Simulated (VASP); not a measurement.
# ScCu (Pm-3m) in VASP: further runs

The runs below take ScCu through single point, with PBEsol.

All numbers are computed with VASP 6.6.1; they aren't measurements. Logs are shortened: lines on timing, memory, paths and dates and some standing lists are left out, and cuts for length are marked.

### 1 The cell of the first run

The structure is cubic, space group Pm-3m (No. 221). The conventional cell has a = 2.668 Å, b = 2.668 Å, c = 2.668 Å, α = 90.00°, β = 90.00°, γ = 90.00°. Within 3.1 Å of Sc (site symmetry m-3m) lie 8 Cu at 2.31 Å and 6 Sc at 2.67 Å. Within 3.1 Å of Cu (site symmetry m-3m) lie 8 Sc at 2.31 Å and 6 Cu at 2.67 Å.

### 2 Single point, PBEsol (volume scaled by 0.55)

The input, INCAR:

```
SYSTEM = ScCu
PREC = Accurate
ENCUT = 520
EDIFF = 1E-7
ISMEAR = -1
SIGMA = 0.05
LREAL = .FALSE.
LASPH = .TRUE.
NELM = 60
ALGO = Normal
ISIF = 2
LWAVE = .FALSE.
LCHARG = .TRUE.
GGA = PS
LELF = .TRUE.
LVHAR = .TRUE.
NBANDS = 18
```

The input, KPOINTS:

```
regular mesh
0
G
  11 11 11
  0 0 0
```

The input, POSCAR:

```
ScCu
1.0
    2.6677100571      0.0000000000      0.0000000000
    0.0000000000      2.6677100571      0.0000000000
    0.0000000000      0.0000000000      2.6677100571
Sc Cu
1 1
Direct
    0.5000000000      0.5000000000      0.5000000000
    0.0000000000      0.0000000000      0.0000000000
```

Potentials or basis: VASP PAW PBE potentials, release 64 (Sc_sv, Cu).

Run with:

```console
> cat potpaw_PBE.64/Sc_sv/POTCAR potpaw_PBE.64/Cu/POTCAR > POTCAR
> mpirun -np 1 vasp_std > vasp.out
```

OUTCAR:

```text
SYSTEM = ScCu
   PREC = Accurate
   ENCUT = 520
   EDIFF = 1E-7
   ISMEAR = -1
   LREAL = .FALSE.
   LASPH = .TRUE.
   NELM = 60
   ISIF = 2
   GGA = PS

 ion  position               nearest neighbor table
   1  0.500  0.500  0.500-   2 2.31   2 2.31   2 2.31   2 2.31   2 2.31   2 2.31   2 2.31   2 2.31

   2  0.000  0.000  0.000-   1 2.31   1 2.31   1 2.31   1 2.31   1 2.31   1 2.31   1 2.31   1 2.31

  LATTYP: Found a simple cubic cell.
 ALAT       =     2.6677100571

  Lattice vectors:

 A1 = (   2.6677100571,   0.0000000000,   0.0000000000)
 A2 = (   0.0000000000,   2.6677100571,   0.0000000000)
 A3 = (   0.0000000000,   0.0000000000,   2.6677100571)

Analysis of symmetry for initial positions (statically):
=====================================================================
 Subroutine PRICEL returns:
 Original cell was already a primitive cell.

 Routine SETGRP: Setting up the symmetry group for a
 simple cubic supercell.

 Subroutine GETGRP returns: Found 48 space group operations
 (whereof 48 operations were pure point group operations)
 out of a pool of 48 trial point group operations.

The static configuration has the point symmetry O_h .

Analysis of symmetry for dynamics (positions and initial velocities):
=====================================================================
 Subroutine PRICEL returns:
 Original cell was already a primitive cell.

 Routine SETGRP: Setting up the symmetry group for a
 simple cubic supercell.

 Subroutine GETGRP returns: Found 48 space group operations
 (whereof 48 operations were pure point group operations)
 out of a pool of 48 trial point group operations.

The dynamic configuration has the point symmetry O_h .

 Subroutine INISYM returns: Found 48 space group operations
 (whereof 48 operations are pure point group operations),
 and found     1 'primitive' translations

----------------------------------------------------------------------------------------

                                     Primitive cell

  volume of cell :      18.9852

  direct lattice vectors                    reciprocal lattice vectors
     2.667710057  0.000000000  0.000000000     0.374853331  0.000000000  0.000000000
     0.000000000  2.667710057  0.000000000     0.000000000  0.374853331  0.000000000
     0.000000000  0.000000000  2.667710057     0.000000000  0.000000000  0.374853331

  length of vectors
     2.667710057  2.667710057  2.667710057     0.374853331  0.374853331  0.374853331

  position of ions in fractional coordinates (direct lattice)
     0.500000000  0.500000000  0.500000000
     0.000000000  0.000000000  0.000000000

  ion indices of the primitive-cell ions
   primitive index   ion index
                 1           1
                 2           2

----------------------------------------------------------------------------------------

 KPOINTS: regular mesh

Automatic generation of k-mesh.
 Grid dimensions read from file:
 generate k-points for:   11   11   11

 Generating k-lattice:

  Cartesian coordinates                     Fractional coordinates (reciprocal lattice)
     0.034077576  0.000000000  0.000000000     0.090909091  0.000000000  0.000000000
     0.000000000  0.034077576  0.000000000     0.000000000  0.090909091  0.000000000
     0.000000000  0.000000000  0.034077576     0.000000000  0.000000000  0.090909091

  Length of vectors
     0.034077576  0.034077576  0.034077576

  Shift w.r.t. Gamma in fractional coordinates (k-lattice)
     0.000000000  0.000000000  0.000000000

 Subroutine IBZKPT returns following result:
 ===========================================

 Found     56 irreducible k-points:

 Following reciprocal coordinates:
            Coordinates               Weight
  0.000000  0.000000  0.000000      1.000000
  0.090909  0.000000  0.000000      6.000000
  0.181818  0.000000  0.000000      6.000000
  0.272727  0.000000  0.000000      6.000000
  0.363636  0.000000  0.000000      6.000000
  0.454545  0.000000  0.000000      6.000000
[... 16 lines left out ...]
  0.181818  0.090909  0.090909     24.000000
  0.272727  0.090909  0.090909     24.000000
 [... further k-points ...]
   k-points           NKPTS =     56   k-points in BZ     NKDIM =     56   number of bands    NBANDS=     18
   number of dos      NEDOS =    301   number of ions     NIONS =      2
   total plane-waves  NPLWV =   8000
   dimension x,y,z NGX =    20 NGY =   20 NGZ =   20
   dimension x,y,z NGXF=    40 NGYF=   40 NGZF=   40
   ions per type =               1   1
   NGX,Y,Z   is equivalent  to a cutoff of  12.46, 12.46, 12.46 a.u.
   NGXF,Y,Z  is equivalent  to a cutoff of  24.93, 24.93, 24.93 a.u.
 SYSTEM =  ScCu
   PREC   = accura    normal or accurate (medium, high low for compatibility)
   ISTART =      0    job   : 0-new  1-cont  2-samecut
   ICHARG =      2    charge: 1-file 2-atom 10-const
   ISPIN  =      1    spin polarized calculation?
   LNONCOLLINEAR =      F non collinear calculations
   LSORBIT =      F    spin-orbit coupling
   LASPH  =      T    aspherical Exc in radial PAW
   ENCUT  =  520.0 eV  38.22 Ry    6.18 a.u.   4.96  4.96  4.96*2*pi/ulx,y,z
   NELM   =     60;   NELMIN=  2; NELMDL= -5     # of ELM steps
   EDIFF  = 0.1E-06   stopping-criterion for ELM
   LREAL  =      F    real-space projection
   EDIFFG = 0.1E-05   stopping-criterion for IOM
   NSW    =      0    number of steps for IOM
   IBRION =     -1    ionic relax: 0-MD 1-quasi-New 2-CG
   NFREE  =      0    steps in history (QN), initial steepest desc. (CG)
   ISIF   =      2    stress and relaxation
   ISYM   =      2    0-nonsym 1-usesym 2-fastsym
   POTIM  = 0.5000    time-step for ionic-motion
   TEBEG  =    0.0;   TEEND  =   0.0 temperature during run
   PSTRESS=    0.0 pullay stress
   NELECT =      22.0000    total number of electrons
   NUPDOWN=      -1.0000    fix difference up-down
   EMIN   =  10.00;   EMAX   =-10.00  energy-range for DOS
   EFERMI =   0.00;   METHOD = LEGACY
   ISMEAR =    -1;   SIGMA  =   0.05  broadening in eV -4-tet -1-fermi 0-gaus
   EFERMI_NEDOS =   21; number of points for ismear=-14 and -15
   IALGO  =     38    algorithm
   IMIX   =      4    mixing-type and parameters
     AMIX     =   0.40;   BMIX     =  1.00
     AMIX_MAG =   1.60;   BMIX_MAG =  1.00
  volume/ion in A,a.u.               =       9.49        64.06
  Fermi-wavevector in a.u.,A,eV,Ry     =   1.719533  3.249446 40.229606  2.956793
  Thomas-Fermi vector in A             =   2.796141
   LORBIT       =      0    0 simple, 1 ext, 2 COOP (PROOUT), +10 PAW based schemes
   GGA     = PS    functional components
   LHFCALC =     F    Hartree Fock is set to
   AEXX    =    0.0000 exact exchange contribution
   IVDW    =     0    specifies the selected vdW correction
   LEPSILON=     F    determine dielectric tensor
   LRPA    =     F    only Hartree local field effects (RPA)
 non-spin polarized calculation
  energy-cutoff  :      520.00
  volume of cell :       18.99
 maximum number of plane-waves:       526
 NGX is ok and might be reduce to    20
   NGX =  9   NGY =  9   NGZ =  9

 number of electron      22.0000027 magnetization

 Free energy of the ion-electron system (eV)
  ---------------------------------------------------
  ext. energy  EPLUGINS =         0.00000000
  ---------------------------------------------------
  free energy    TOTEN  =        -6.80967160 eV

  energy without entropy =       -6.80211740  energy(sigma->0) =       -6.80589450

 E-fermi :  11.8708     XC(G=0): -14.5525

 val. band max:       11.8645748784   @ k =   0.3636   0.0909   0.0909
 cond. band min:      11.9022793465   @ k =   0.2727   0.2727   0.0000
 fundamental gap:      0.0377044681
 Fermi energy:        11.8708119124

 k-point     1 :       0.0000    0.0000    0.0000
  band No.  band energies     occupation
      1     -36.4404      2.00000
      2     -14.5969      2.00000
      3     -14.5969      2.00000
      4     -14.5969      2.00000
      5       2.7770      2.00000
      6       4.4858      2.00000
[... 10 lines left out ...]
     17      23.2183      0.00000
     18      23.2183      0.00000

 k-point     2 :       0.0909    0.0000    0.0000
  band No.  band energies     occupation
      1     -36.4201      2.00000
      2     -14.7455      2.00000
      3     -14.5880      2.00000
      4     -14.5880      2.00000
      5       3.0301      2.00000
      6       4.5596      2.00000
[... 10 lines left out ...]
     17      23.9066      0.00000
     18      23.9066      0.00000

 k-point     3 :       0.1818    0.0000    0.0000
  band No.  band energies     occupation
      1     -36.3655      2.00000
      2     -15.1297      2.00000
      3     -14.5640      2.00000
      4     -14.5640      2.00000
      5       3.7351      2.00000
      6       4.7675      2.00000
[... 10 lines left out ...]
     17      25.4722      0.00000
     18      25.4722      0.00000

 k-point     4 :       0.2727    0.0000    0.0000
  band No.  band energies     occupation
      1     -36.2928      2.00000
      2     -15.6049      2.00000
      3     -14.5324      2.00000
      4     -14.5324      2.00000
      5       4.7563      2.00000
      6       5.0657      2.00000
[... 10 lines left out ...]
     17      27.3858      0.00000
     18      27.3858      0.00000

 k-point     5 :       0.3636    0.0000    0.0000
  band No.  band energies     occupation
      1     -36.2250      2.00000
      2     -16.0180      2.00000
      3     -14.5032      2.00000
      4     -14.5032      2.00000
      5       5.3736      2.00000
      6       5.6950      2.00000
[... 10 lines left out ...]
     17      27.3966      0.00000
     18      29.4511      0.00000

 k-point     6 :       0.4545    0.0000    0.0000
  band No.  band energies     occupation
      1     -36.1843      2.00000
      2     -16.2542      2.00000
      3     -14.4857      2.00000
      4     -14.4857      2.00000
      5       5.5769      2.00000
      6       6.0203      2.00000
[... 10 lines left out ...]
     17      26.9358      0.00000
     18      31.5800      0.00000

 k-point     7 :       0.0909    0.0909    0.0000
  band No.  band energies     occupation
      1     -36.4002      2.00000
      2     -14.7562      2.00000
      3     -14.7129      2.00000
      4     -14.5787      2.00000
      5       3.2717      2.00000
      6       4.6598      2.00000
[... 10 lines left out ...]
     17      23.5395      0.00000
     18      24.4901      0.00000

 k-point     8 :       0.1818    0.0909    0.0000
  band No.  band energies     occupation
      1     -36.3462      2.00000
      2     -15.1167      2.00000
      3     -14.7019      2.00000
      4     -14.5535      2.00000
      5       3.9381      2.00000
      6       4.8612      2.00000
[... 10 lines left out ...]
     17      24.7231      0.00000
     18      25.8940      0.00000
[... 229 lines left out ...]
     17      25.2129      0.00000
     18      27.1871      0.00000

 k-point    20 :       0.4545    0.3636    0.0000
  band No.  band energies     occupation
      1     -36.0052      2.00000
      2     -15.9464      2.00000
      3     -15.6827      2.00000
      4     -14.3325      2.00000
      5       4.4813      2.00000
      6       5.3673      2.00000
[... 10 lines left out ...]
     17      25.4090      0.00000
     18      26.8154      0.00000

 k-point    21 :       0.4545    0.4545    0.0000
  band No.  band energies     occupation
      1     -35.9714      2.00000
      2     -15.8916      2.00000
      3     -15.8816      2.00000
      4     -14.3036      2.00000
      5       4.2249      2.00000
      6       5.2239      2.00000
[... 10 lines left out ...]
     17      25.2566      0.00000
     18      26.5741      0.00000

 k-point    22 :       0.0909    0.0909    0.0909
  band No.  band energies     occupation
      1     -36.3805      2.00000
      2     -14.7632      2.00000
      3     -14.7033      2.00000
      4     -14.7033      2.00000
      5       3.5040      2.00000
      6       4.7972      2.00000
[... 10 lines left out ...]
     17      23.4448      0.00000
     18      24.2462      0.00000

 k-point    23 :       0.1818    0.0909    0.0909
  band No.  band energies     occupation
      1     -36.3271      2.00000
      2     -15.1031      2.00000
      3     -14.7030      2.00000
      4     -14.6777      2.00000
      5       4.1401      2.00000
      6       4.9709      2.00000
[... 10 lines left out ...]
     17      24.8887      0.00000
     18      25.2364      0.00000

 k-point    24 :       0.2727    0.0909    0.0909
  band No.  band energies     occupation
      1     -36.2563      2.00000
      2     -15.5646      2.00000
      3     -14.6599      2.00000
      4     -14.6438      2.00000
      5       5.0021      2.00000
      6       5.2160      2.00000
[... 10 lines left out ...]
     17      26.2807      0.00000
     18      26.6129      0.00000

 [... further k-points ...]

------------------------ aborting loop because EDIFF is reached ----------------------------------------

  FORCE on cell =-STRESS in cart. coord.  units (eV):
  Direction    XX          YY          ZZ          XY          YZ          ZX
  --------------------------------------------------------------------------------------
  -------------------------------------------------------------------------------------
  Total       19.6907325     19.6907325     19.6907325     -0.0000000     -0.0000000      0.0000000
  in kB     1661.7151380   1661.7151380   1661.7151380     -0.0000000     -0.0000000      0.0000000
  external PRESSURE =    1661.7151380 kB  Pullay stress =       0.0000000 kB

 VOLUME and BASIS-vectors are now :
 -----------------------------------------------------------------------------
  energy-cutoff  :      520.00
  volume of cell :       18.99
      direct lattice vectors                 reciprocal lattice vectors
     2.667710057  0.000000000  0.000000000     0.374853331  0.000000000  0.000000000
     0.000000000  2.667710057  0.000000000     0.000000000  0.374853331  0.000000000
     0.000000000  0.000000000  2.667710057     0.000000000  0.000000000  0.374853331

 POSITION                                       TOTAL-FORCE (eV/Angst)
 -----------------------------------------------------------------------------------
      1.33386      1.33386      1.33386         0.000000      0.000000      0.000000
      0.00000      0.00000      0.00000         0.000000      0.000000      0.000000
 -----------------------------------------------------------------------------------
    total drift:                                0.000000      0.000000      0.000000

  FREE ENERGIE OF THE ION-ELECTRON SYSTEM (eV)
  ---------------------------------------------------
  free  energy   TOTEN  =        -6.8096715969 eV

  energy  without entropy=       -6.8021173969  energy(sigma->0) =       -6.80589450
```

Wall time 17 s (1 thread of Intel Xeon Platinum 8259CL at 2.50GHz (Skylake/Cascade Lake), shared host); peak memory 0.14 GiB.

What came out:

```
Free energy            : -6.8097 eV
Pressure               : 166.2 GPa
Band gap on the k mesh : zero (band 11 reaches 12.89 eV, above the bottom of band 12 at 8.71 eV)
```

Levels at points of the mesh, in eV from the Fermi level:
```
           k point  band 9  band 10  band 11  band 12  band 13  band 14
(0.00, 0.00, 0.00)   -4.99    -4.99     0.55     0.55     5.83     5.83
```

Caveat: the PAW data sets were made with another functional, which shifts forces and pressure a little.

(Part 1 of 2 ends here.)
